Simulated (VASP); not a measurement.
A run of VASP 6.6.1:

The input INCAR:

```
SYSTEM = NbRu
PREC = Accurate ; ENCUT = 600
EDIFF = 1E-6 ; ISMEAR = -1
SIGMA = 0.05 ; LREAL = .FALSE.
LASPH = .TRUE. ; NELM = 60
ALGO = Normal ; ISIF = 3
LWAVE = .FALSE. ; LCHARG = .FALSE.
GGA = PE ; IBRION = 2
NSW = 60 ; EDIFFG = -0.005
```

Contents of KPOINTS:

```
regular mesh
0
G
  9 9 8
  0 0 0
```

File POSCAR:

```
NbRu
1.0
    3.0000000000      0.0000000000      0.0000000000
    0.0000000000      3.0000000000      0.0000000000
    0.0000000000      0.0000000000      3.3800000000
Ru Nb
1 1
Direct
    0.5000000000      0.5000000000      0.5000000000
    0.0000000000      0.0000000000      0.0000000000
```

Potentials or basis: VASP PAW PBE potentials, release 54 (Ru, Nb_pv).

Command:

```console
$ cat potpaw_PBE.54/Ru/POTCAR potpaw_PBE.54/Nb_pv/POTCAR > POTCAR
$ mpirun -np 1 vasp_std > vasp.out
```

Hardware: 1 thread of AMD EPYC 9R45 96-Core Processor (Zen 5), on a shared host.

Question: How long does it take, and how much memory?

Answer: Wall time 100 s on 1 thread of AMD EPYC 9R45 96-Core Processor (Zen 5), on a shared host, peak memory 0.16 GiB. Counts: scf iterations 84, k points 75, ion steps 13.
